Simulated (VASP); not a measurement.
# K2TiHgF6 (Fm-3m) in VASP: further runs

Runs on K2TiHgF6. Level: PBEsol. Tasks: single point.

Program: VASP 6.6.1. These are calculated values, not measurements. Logs are shortened: lines on timing, memory, paths and dates and some standing lists are left out, and cuts for length are marked.

## Step 1: The cell of the first run

The structure is cubic, space group Fm-3m (No. 225). Conventional cell: a = 9.395 Å, b = 9.395 Å, c = 9.395 Å, α = 90.00°, β = 90.00°, γ = 90.00°. Within 4.4 Å of K (site symmetry -43m) lie 12 F at 3.36 Å and 4 Ti at 4.07 Å and 4 Hg at 4.07 Å. Ti (site symmetry m-3m) has 6 F at 1.87 Å within 2.5 Å. Within 3.7 Å of Hg (site symmetry m-3m) lie 6 F at 2.83 Å. F (site symmetry 4mm) has 1 Ti at 1.87 Å within 2.5 Å.

## Step 2: Single point, PBEsol

INCAR reads:

```
SYSTEM = K2TiHgF6
  ALGO = Normal
  EDIFF = 1E-7
  ENCUT = 520
  GGA = PS
  ISIF = 2
  ISMEAR = 1
  LASPH = .TRUE.
  LCHARG = .FALSE.
  LREAL = .FALSE.
  LWAVE = .FALSE.
  NBANDS = 53
  NELM = 80
  PREC = Accurate
  SIGMA = 0.1
```

KPOINTS reads:

```
k-points
0
G
  4 4 4
  0 0 0
```

POSCAR reads:

```
K2TiHgF6
1.0
    6.6435395161      0.0000000502     -0.0000000178
    3.3217698016      5.7534741678     -0.0000000355
    3.3217697580      1.9178247142      5.4244272824
K Ti Hg F
2 1 1 6
Direct
    0.2500000063      0.2499999714      0.2500000063
    0.7499999937      0.7500000286      0.7499999937
    0.0000000000      0.0000000000      0.0000000000
    0.5000000000      0.5000000000      0.5000000000
    0.1988657823      0.1988657501      0.8011342450
    0.1988657550      0.8011342499      0.8011342177
    0.8011342177      0.8011342499      0.1988657550
    0.1988657683      0.8011342154      0.1988657683
    0.8011342317      0.1988657846      0.8011342317
    0.8011342450      0.1988657501      0.1988657823
```

Potentials or basis: VASP PAW PBE potentials, release 64 (K_sv, Ti_sv, Hg, F).

Launch:

```bash
cat potpaw_PBE.64/K_sv/POTCAR potpaw_PBE.64/Ti_sv/POTCAR potpaw_PBE.64/Hg/POTCAR potpaw_PBE.64/F/POTCAR > POTCAR
mpirun -np 1 vasp_std > vasp.out
```

OUTCAR:

```text
SYSTEM = K2TiHgF6
   EDIFF = 1E-7
   ENCUT = 520
   GGA = PS
   ISIF = 2
   ISMEAR = 1
   LASPH = .TRUE.
   LREAL = .FALSE.
   NELM = 80
   PREC = Accurate

 ion  position               nearest neighbor table
   1  0.250  0.250  0.250-
   2  0.750  0.750  0.750-
   3  0.000  0.000  0.000-   8 1.87   9 1.87   6 1.87  10 1.87   7 1.87   5 1.87
   4  0.500  0.500  0.500-   8 2.83   9 2.83   6 2.83  10 2.83   7 2.83   5 2.83
   5  0.199  0.199  0.801-   3 1.87   4 2.83
   6  0.199  0.801  0.801-   3 1.87   4 2.83
   7  0.801  0.801  0.199-   3 1.87   4 2.83
   8  0.199  0.801  0.199-   3 1.87   4 2.83
   9  0.801  0.199  0.801-   3 1.87   4 2.83
  10  0.801  0.199  0.199-   3 1.87   4 2.83

  LATTYP: Found a face centered cubic cell.
 ALAT       =     9.3953839319

  Lattice vectors:

 A1 = (   6.6435395161,   0.0000000502,  -0.0000000178)
 A2 = (   3.3217698016,   5.7534741678,  -0.0000000355)
 A3 = (   3.3217697580,   1.9178247142,   5.4244272824)

Analysis of symmetry for initial positions (statically):
=====================================================================
 Subroutine PRICEL returns:
 Original cell was already a primitive cell.

 Routine SETGRP: Setting up the symmetry group for a
 face centered cubic supercell.

 Subroutine GETGRP returns: Found 48 space group operations
 (whereof 48 operations were pure point group operations)
 out of a pool of 48 trial point group operations.

The static configuration has the point symmetry O_h .

Analysis of symmetry for dynamics (positions and initial velocities):
=====================================================================
 Subroutine PRICEL returns:
 Original cell was already a primitive cell.

 Routine SETGRP: Setting up the symmetry group for a
 face centered cubic supercell.

 Subroutine GETGRP returns: Found 48 space group operations
 (whereof 48 operations were pure point group operations)
 out of a pool of 48 trial point group operations.

The dynamic configuration has the point symmetry O_h .

 Subroutine INISYM returns: Found 48 space group operations
 (whereof 48 operations are pure point group operations),
 and found     1 'primitive' translations

----------------------------------------------------------------------------------------

                                     Primitive cell

  volume of cell :     207.3402

  direct lattice vectors                    reciprocal lattice vectors
     6.643539516  0.000000050 -0.000000018     0.150522173 -0.086904016 -0.061450420
     3.321769802  5.753474168 -0.000000036    -0.000000001  0.173808029 -0.061450419
     3.321769758  1.917824714  5.424427282     0.000000000  0.000000001  0.184351259

  length of vectors
     6.643539516  6.643539690  6.643539516     0.184351259  0.184351254  0.184351259

  position of ions in fractional coordinates (direct lattice)
     0.250000006  0.249999971  0.250000006
     0.749999994  0.750000029  0.749999994
     0.000000000  0.000000000  0.000000000
     0.500000000  0.500000000  0.500000000
     0.198865782  0.198865750  0.801134245
     0.198865755  0.801134250  0.801134218
     0.801134218  0.801134250  0.198865755
     0.198865768  0.801134215  0.198865768
     0.801134232  0.198865785  0.801134232
     0.801134245  0.198865750  0.198865782

  ion indices of the primitive-cell ions
   primitive index   ion index
                 1           1
                 2           2
                 3           3
                 4           4
                 5           5
                 6           6
                 7           7
                 8           8
                 9           9
                10          10

----------------------------------------------------------------------------------------

 KPOINTS: k-points

Automatic generation of k-mesh.
 Grid dimensions read from file:
 generate k-points for:    4    4    4

 Generating k-lattice:

  Cartesian coordinates                     Fractional coordinates (reciprocal lattice)
     0.037630543 -0.021726004 -0.015362605     0.250000000  0.000000000  0.000000000
    -0.000000000  0.043452007 -0.015362605    -0.000000000  0.250000000  0.000000000
     0.000000000  0.000000000  0.046087815    -0.000000000 -0.000000000  0.250000000

  Length of vectors
     0.046087815  0.046087813  0.046087815

  Shift w.r.t. Gamma in fractional coordinates (k-lattice)
     0.000000000  0.000000000  0.000000000

 Subroutine IBZKPT returns following result:
 ===========================================

 Found      8 irreducible k-points:

 Following reciprocal coordinates:
            Coordinates               Weight
  0.000000  0.000000  0.000000      1.000000
  0.250000 -0.000000  0.000000      8.000000
  0.500000 -0.000000  0.000000      4.000000
  0.250000  0.250000  0.000000      6.000000
  0.500000  0.250000 -0.000000     24.000000
 -0.250000  0.250000 -0.000000     12.000000
  0.500000  0.500000  0.000000      3.000000
 -0.250000  0.500000  0.250000      6.000000
   k-points           NKPTS =      8   k-points in BZ     NKDIM =      8   number of bands    NBANDS=     53
   number of dos      NEDOS =    301   number of ions     NIONS =     10
   total plane-waves  NPLWV = 125000
   dimension x,y,z NGX =    50 NGY =   50 NGZ =   50
   dimension x,y,z NGXF=   100 NGYF=  100 NGZF=  100
   ions per type =               2   1   1   6
   NGX,Y,Z   is equivalent  to a cutoff of  12.51, 12.51, 12.51 a.u.
   NGXF,Y,Z  is equivalent  to a cutoff of  25.02, 25.02, 25.02 a.u.
 SYSTEM =  K2TiHgF6
   PREC   = accura    normal or accurate (medium, high low for compatibility)
   ISTART =      0    job   : 0-new  1-cont  2-samecut
   ICHARG =      2    charge: 1-file 2-atom 10-const
   ISPIN  =      1    spin polarized calculation?
   LNONCOLLINEAR =      F non collinear calculations
   LSORBIT =      F    spin-orbit coupling
   LASPH  =      T    aspherical Exc in radial PAW
   ENCUT  =  520.0 eV  38.22 Ry    6.18 a.u.  12.35 12.35 12.35*2*pi/ulx,y,z
   NELM   =     80;   NELMIN=  2; NELMDL= -5     # of ELM steps
   EDIFF  = 0.1E-06   stopping-criterion for ELM
   LREAL  =      F    real-space projection
   EDIFFG = 0.1E-05   stopping-criterion for IOM
   NSW    =      0    number of steps for IOM
   IBRION =     -1    ionic relax: 0-MD 1-quasi-New 2-CG
   NFREE  =      0    steps in history (QN), initial steepest desc. (CG)
   ISIF   =      2    stress and relaxation
   ISYM   =      2    0-nonsym 1-usesym 2-fastsym
   POTIM  = 0.5000    time-step for ionic-motion
   TEBEG  =    0.0;   TEEND  =   0.0 temperature during run
   PSTRESS=    0.0 pullay stress
   NELECT =      84.0000    total number of electrons
   NUPDOWN=      -1.0000    fix difference up-down
   EMIN   =  10.00;   EMAX   =-10.00  energy-range for DOS
   EFERMI =   0.00;   METHOD = LEGACY
   ISMEAR =     1;   SIGMA  =   0.10  broadening in eV -4-tet -1-fermi 0-gaus
   EFERMI_NEDOS =   21; number of points for ismear=-14 and -15
   IALGO  =     38    algorithm
   IMIX   =      4    mixing-type and parameters
     AMIX     =   0.40;   BMIX     =  1.00
     AMIX_MAG =   1.60;   BMIX_MAG =  1.00
  volume/ion in A,a.u.               =      20.73       139.92
  Fermi-wavevector in a.u.,A,eV,Ry     =   1.211360  2.289139 19.965110  1.467394
  Thomas-Fermi vector in A             =   2.346878
   LORBIT       =      0    0 simple, 1 ext, 2 COOP (PROOUT), +10 PAW based schemes
   GGA     = PS    functional components
   LHFCALC =     F    Hartree Fock is set to
   AEXX    =    0.0000 exact exchange contribution
   IVDW    =     0    specifies the selected vdW correction
   LEPSILON=     F    determine dielectric tensor
   LRPA    =     F    only Hartree local field effects (RPA)
 non-spin polarized calculation
 Methfessel and Paxton  Order N= 1 SIGMA  =   0.10
  energy-cutoff  :      520.00
  volume of cell :      207.34
 maximum number of plane-waves:      5601
 NGX is ok and might be reduce to    50
   NGX = 25   NGY = 25   NGZ = 25

 number of electron      84.0000069 magnetization

 Free energy of the ion-electron system (eV)
  ---------------------------------------------------
  ext. energy  EPLUGINS =         0.00000000
  ---------------------------------------------------
  free energy    TOTEN  =       -50.52520002 eV

  energy without entropy =      -50.52587393  energy(sigma->0) =      -50.52542465

 E-fermi :  -0.3459     XC(G=0):  -8.0917

 val. band max:       -0.4238474469   @ k =   0.5000  -0.0000   0.0000
 cond. band min:       1.7416559159   @ k =   0.5000  -0.0000   0.0000
 fundamental gap:      2.1655033628
 Fermi energy:        -0.3458680196

 k-point     1 :       0.0000    0.0000    0.0000
  band No.  band energies     occupation
      1     -58.1741      2.00000
      2     -34.6514      2.00000
      3     -34.6514      2.00000
      4     -34.6514      2.00000
      5     -30.0362      2.00000
      6     -30.0321      2.00000
[... 45 lines left out ...]
     52       6.1001      0.00000
     53       6.1001      0.00000

 k-point     2 :       0.2500   -0.0000    0.0000
  band No.  band energies     occupation
      1     -58.1741      2.00000
      2     -34.6515      2.00000
      3     -34.6515      2.00000
      4     -34.6514      2.00000
      5     -30.0356      2.00000
      6     -30.0326      2.00000
[... 45 lines left out ...]
     52       6.2798      0.00000
     53       6.2798      0.00000
[... 278 lines left out ...]
     52       6.0208      0.00000
     53       6.4170      0.00000

 k-point     8 :      -0.2500    0.5000    0.2500
  band No.  band energies     occupation
      1     -58.1741      2.00000
      2     -34.6515      2.00000
      3     -34.6515      2.00000
      4     -34.6514      2.00000
      5     -30.0340      2.00000
      6     -30.0340      2.00000
[... 45 lines left out ...]
     52       6.4211      0.00000
     53       6.4211      0.00000

------------------------ aborting loop because EDIFF is reached ----------------------------------------

  FORCE on cell =-STRESS in cart. coord.  units (eV):
  Direction    XX          YY          ZZ          XY          YZ          ZX
  --------------------------------------------------------------------------------------
  -------------------------------------------------------------------------------------
  Total        0.1522270      0.1522270      0.1522270      0.0000000     -0.0000000     -0.0000000
  in kB        1.1763014      1.1763014      1.1763014      0.0000000     -0.0000000     -0.0000000
  external PRESSURE =       1.1763014 kB  Pullay stress =       0.0000000 kB

 VOLUME and BASIS-vectors are now :
 -----------------------------------------------------------------------------
  energy-cutoff  :      520.00
  volume of cell :      207.34
      direct lattice vectors                 reciprocal lattice vectors
     6.643539516  0.000000050 -0.000000018     0.150522173 -0.086904016 -0.061450420
     3.321769802  5.753474168 -0.000000036    -0.000000001  0.173808029 -0.061450419
     3.321769758  1.917824714  5.424427282     0.000000000  0.000000001  0.184351259

 POSITION                                       TOTAL-FORCE (eV/Angst)
 -----------------------------------------------------------------------------------
      3.32177      1.91782      1.35611         0.000000      0.000000     -0.000000
      9.96531      5.75347      4.06832         0.000000     -0.000000     -0.000000
      0.00000      0.00000      0.00000         0.000000      0.000000     -0.000000
      6.64354      3.83565      2.71221         0.000000      0.000000     -0.000000
      4.64294      2.68060      4.34569         0.079377      0.045828     -0.064811
      6.64354      6.14574      4.34569        -0.000000     -0.091657     -0.064811
      8.64414      4.99069      1.07873        -0.079377     -0.045828      0.064811
      4.64294      4.99069      1.07873         0.079377     -0.045828      0.064811
      8.64414      2.68060      4.34569        -0.079377      0.045828     -0.064811
      6.64354      1.52556      1.07873         0.000000      0.091657      0.064811
 -----------------------------------------------------------------------------------
    total drift:                               -0.000000     -0.000000     -0.000000

  FREE ENERGIE OF THE ION-ELECTRON SYSTEM (eV)
  ---------------------------------------------------
  free  energy   TOTEN  =       -50.5252000160 eV

  energy  without entropy=      -50.5258739302  energy(sigma->0) =      -50.52542465
```

Run time: 4.6 min. Hardware: 1 thread of Intel Xeon 8259CL, shared host; peak memory 0.4 GiB.

Results:

* Free energy: -50.5252 eV
* Pressure: 0.1 GPa
* Largest force: 0.112 eV/Å
* Band gap on the k mesh: 2.17 eV, direct

Forces in eV/Å, atoms in the order of the input:
```
K    0.000  0.000  0.000
K    0.000  0.000  0.000
Ti   0.000  0.000  0.000
Hg   0.000  0.000  0.000
F    0.079  0.046 -0.065
F    0.000 -0.092 -0.065
F   -0.079 -0.046  0.065
F    0.079 -0.046  0.065
F   -0.079  0.046 -0.065
F    0.000  0.092  0.065
```

Caveat: the PAW data sets were made with another functional, which shifts forces and pressure a little; spin-orbit coupling is left out, which moves the levels of the heavy elements. As with any semilocal functional, this PBEsol gap is likely too small.

## Step 3: Single point, PBEsol

This run uses another cell than the first one, of 22.21 Å³/atom, 1.071 times its volume.

INCAR reads:

```
PREC = Accurate
ENCUT = 520
EDIFF = 1E-7
ISMEAR = 1
SIGMA = 0.1
LREAL = F
LASPH = T
NELM = 100
ALGO = Normal
ISIF = 2
LWAVE = F
LCHARG = F
GGA = PS
NBANDS = 53
```

KPOINTS reads:

```
Automatic mesh
0
Gamma
  4 4 4
```

POSCAR reads:

```
K2TiHgF6
1.0
    6.7980170000      0.0000000000      0.0000000000
    3.3990085000      5.8872554174      0.0000000000
    3.3990085000      1.9624184725      5.5505576376
K Ti Hg F
2 1 1 6
Direct
    0.2500000000      0.2500000000      0.2500000000
    0.7500000000      0.7500000000      0.7500000000
    0.0000000000      0.0000000000      0.0000000000
    0.5000000000      0.5000000000      0.5000000000
    0.1967700000      0.1967700000      0.8032300000
    0.1967700000      0.8032300000      0.8032300000
    0.8032300000      0.8032300000      0.1967700000
    0.1967700000      0.8032300000      0.1967700000
    0.8032300000      0.1967700000      0.8032300000
    0.8032300000      0.1967700000      0.1967700000
```

Potentials or basis: VASP PAW PBE potentials, release 64 (K_sv, Ti_sv, Hg, F).

Launch:

```bash
cat potpaw_PBE.64/K_sv/POTCAR potpaw_PBE.64/Ti_sv/POTCAR potpaw_PBE.64/Hg/POTCAR potpaw_PBE.64/F/POTCAR > POTCAR
mpirun -np 1 vasp_std > vasp.out
```

OUTCAR:

```text
PREC = Accurate
   ENCUT = 520
   EDIFF = 1E-7
   ISMEAR = 1
   LREAL = F
   LASPH = T
   NELM = 100
   ISIF = 2
   GGA = PS

 ion  position               nearest neighbor table
   1  0.250  0.250  0.250-
   2  0.750  0.750  0.750-
   3  0.000  0.000  0.000-   5 1.89   7 1.89   8 1.89   9 1.89   6 1.89  10 1.89
   4  0.500  0.500  0.500-
   5  0.197  0.197  0.803-   3 1.89
   6  0.197  0.803  0.803-   3 1.89
   7  0.803  0.803  0.197-   3 1.89
   8  0.197  0.803  0.197-   3 1.89
[... 648 lines left out ...]
  in kB      -19.1199703    -19.1199703    -19.1199703     -0.0000000     -0.0000000     -0.0000000
  external PRESSURE =     -19.1199703 kB  Pullay stress =       0.0000000 kB

 VOLUME and BASIS-vectors are now :
 -----------------------------------------------------------------------------
  energy-cutoff  :      520.00
  volume of cell :      222.14
      direct lattice vectors                 reciprocal lattice vectors
     6.798017000  0.000000000  0.000000000     0.147101721 -0.084929218 -0.060054026
     3.399008500  5.887255417  0.000000000     0.000000000  0.169858436 -0.060054026
     3.399008500  1.962418473  5.550557638     0.000000000  0.000000000  0.180162078

 POSITION                                       TOTAL-FORCE (eV/Angst)
 -----------------------------------------------------------------------------------
      3.39901      1.96242      1.38764         0.000000     -0.000000      0.000000
     10.19703      5.88726      4.16292        -0.000000      0.000000      0.000000
      0.00000      0.00000      0.00000         0.000000     -0.000000      0.000000
      6.79802      3.92484      2.77528         0.000000      0.000000      0.000000
      4.73665      2.73471      4.45837        -0.216969     -0.125267      0.177155
      6.79802      6.30509      4.45837         0.000000      0.250534      0.177155
      8.85938      5.11497      1.09218         0.216969      0.125267     -0.177155
      4.73665      5.11497      1.09218        -0.216969      0.125267     -0.177155
      8.85938      2.73471      4.45837         0.216969     -0.125267      0.177155
      6.79802      1.54458      1.09218         0.000000     -0.250534     -0.177155
 -----------------------------------------------------------------------------------
    total drift:                                0.000000      0.000000      0.000000

  FREE ENERGIE OF THE ION-ELECTRON SYSTEM (eV)
  ---------------------------------------------------
  free  energy   TOTEN  =       -50.4698187317 eV

  energy  without entropy=      -50.4709447712  energy(sigma->0) =      -50.47019408
```

OSZICAR:

```text
N       E                     dE             d eps       ncg     rms          rms(c)
DAV:   1     0.865194559191E+03    0.86519E+03   -0.42175E+04   848   0.151E+03
DAV:   2     0.281033834064E+02   -0.83709E+03   -0.81143E+03  1072   0.434E+02
DAV:   3    -0.570394261150E+02   -0.85143E+02   -0.84759E+02  1123   0.143E+02
DAV:   4    -0.597716559747E+02   -0.27322E+01   -0.27272E+01  1120   0.253E+01
[... 10 lines left out ...]
DAV:  15    -0.504698193062E+02   -0.98013E-06   -0.19969E-05   948   0.479E-02    0.100E-02
DAV:  16    -0.504698186252E+02    0.68104E-06   -0.42481E-06  1110   0.187E-02    0.251E-03
DAV:  17    -0.504698189155E+02   -0.29035E-06   -0.43864E-07   952   0.516E-03    0.476E-03
DAV:  18    -0.504698187233E+02    0.19220E-06   -0.47039E-07   806   0.758E-03    0.339E-04
DAV:  19    -0.504698187317E+02   -0.83637E-08   -0.38496E-08   599   0.122E-03
   1 F= -.50469819E+02 E0= -.50470194E+02  d E =0.112604E-02
```

It took 6.8 min on 1 thread of Intel Xeon 8259CL, shared host; peak memory 0.45 GiB.

Results:

```
Free energy            : -50.4698 eV
Pressure               : -1.9 GPa
Largest force          : 0.307 eV/Å
Band gap on the k mesh : 2.28 eV, direct
```

Forces in eV/Å, atoms in the order of the input:
```
K    0.000  0.000  0.000
K    0.000  0.000  0.000
Ti   0.000  0.000  0.000
Hg   0.000  0.000  0.000
F   -0.217 -0.125  0.177
F    0.000  0.251  0.177
F    0.217  0.125 -0.177
F   -0.217  0.125 -0.177
F    0.217 -0.125  0.177
F    0.000 -0.251 -0.177
```

Caveat: the PAW data sets were made with another functional, which shifts forces and pressure a little; spin-orbit coupling is left out, which moves the levels of the heavy elements. Expect the measured gap to be larger: semilocal functionals such as PBEsol lack the derivative discontinuity.
